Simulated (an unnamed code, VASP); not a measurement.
Two plane-wave programs on O

File INCAR:

```
SYSTEM = O
PREC = Accurate ; ENCUT = 600
EDIFF = 1E-6 ; ISMEAR = 0
SIGMA = 0.15 ; LREAL = .FALSE.
LASPH = .TRUE. ; NELM = 120
ALGO = Normal ; ISIF = 2
LWAVE = .FALSE. ; LCHARG = .FALSE.
GGA = PS ; NBANDS = 13
GGA_COMPAT = .FALSE.
```

The input KPOINTS:

```
Automatic mesh
0
G
  20 20 20
  0 0 0
```

The input POSCAR:

```
O
1.0
    0.0000000000      1.6543593627      4.4625125492
    1.6600313256      0.0000000000      4.4625125492
    1.6600313256      1.6543593627      0.0000000000
O
2
Direct
    0.0593848311      0.0593848311      0.9406151689
    0.9406151689      0.9406151689      0.0593848311
```

Input for the unnamed code:

```yaml
crystal:
  lattice:
    - [0.0, 1.6543593627, 4.4625125492]
    - [1.6600313256, 0.0, 4.4625125492]
    - [1.6600313256, 1.6543593627, 0.0]
  atoms:
    - { symbol: O, position: [0.0593848311, 0.0593848311, 0.9406151689] }
    - { symbol: O, position: [0.9406151689, 0.9406151689, 0.0593848311] }
basis:
  ecutwfc: 520.0
kpoints:
  mp_grid: { grid: [20, 20, 20] }
hamiltonian:
  xc: pbesol
scf:
  occupations: { method: gaussian, width: 0.15 }
output:
  forces: true
  stress: true
  eigenvalues: true
```

Alike in both runs: task single point; functional PBEsol; k mesh 20 × 20 × 20; occupations gaussian, width 0.15 eV; no spin polarisation.

|  | VASP | unnamed code |
| --- | --- | --- |
| version | VASP 6.6.1 | unnamed code |
| potentials or method | VASP PAW PBE potentials, release 64 (O) | scalar-relativistic, plane waves, PAW |
| plane-wave cutoff (eV) | 600 | 520 |
| valence electrons in the cell | 12 | 12 |

The unnamed code gave:

| Property | Result |
| --- | --- |
| gap on the k mesh at the Fermi level (eV) | none |
| rms of the force components (eV/Å) | 10.595 |

Task: Estimate VASP's values.

Result: gap on the k mesh at the Fermi level (eV): none; rms of the force components (eV/Å): 13.491.

VASP's potentials were made for PBE, not for PBEsol. Atom by atom the forces differ by 2.895 eV/Å (rms over components). A gap of «none» marks a metal or a gap that the smearing closes.

Noted on VASP's run: the standard files for N, O and F lose accuracy on very short bonds; spin is off for a triplet molecule.

Run times:

|  | unnamed code | VASP |
| --- | --- | --- |
| wall time | 17 s | not given |
| run on | 1 thread | 1 core |
| processor | Arm Neoverse V2 | virtual AMD Turin |
| launch command | `dft run input.yaml --threads 1 --pin off --max-ram 2048MiB --backend cpu --events-out ev --progress --plain --runs-dir out` | `mpirun -np 1 vasp_std > vasp.out` |

Each run was timed once on a host shared with other jobs, which can slow it. A time includes anything else that the run computed. The unnamed code was a development build.
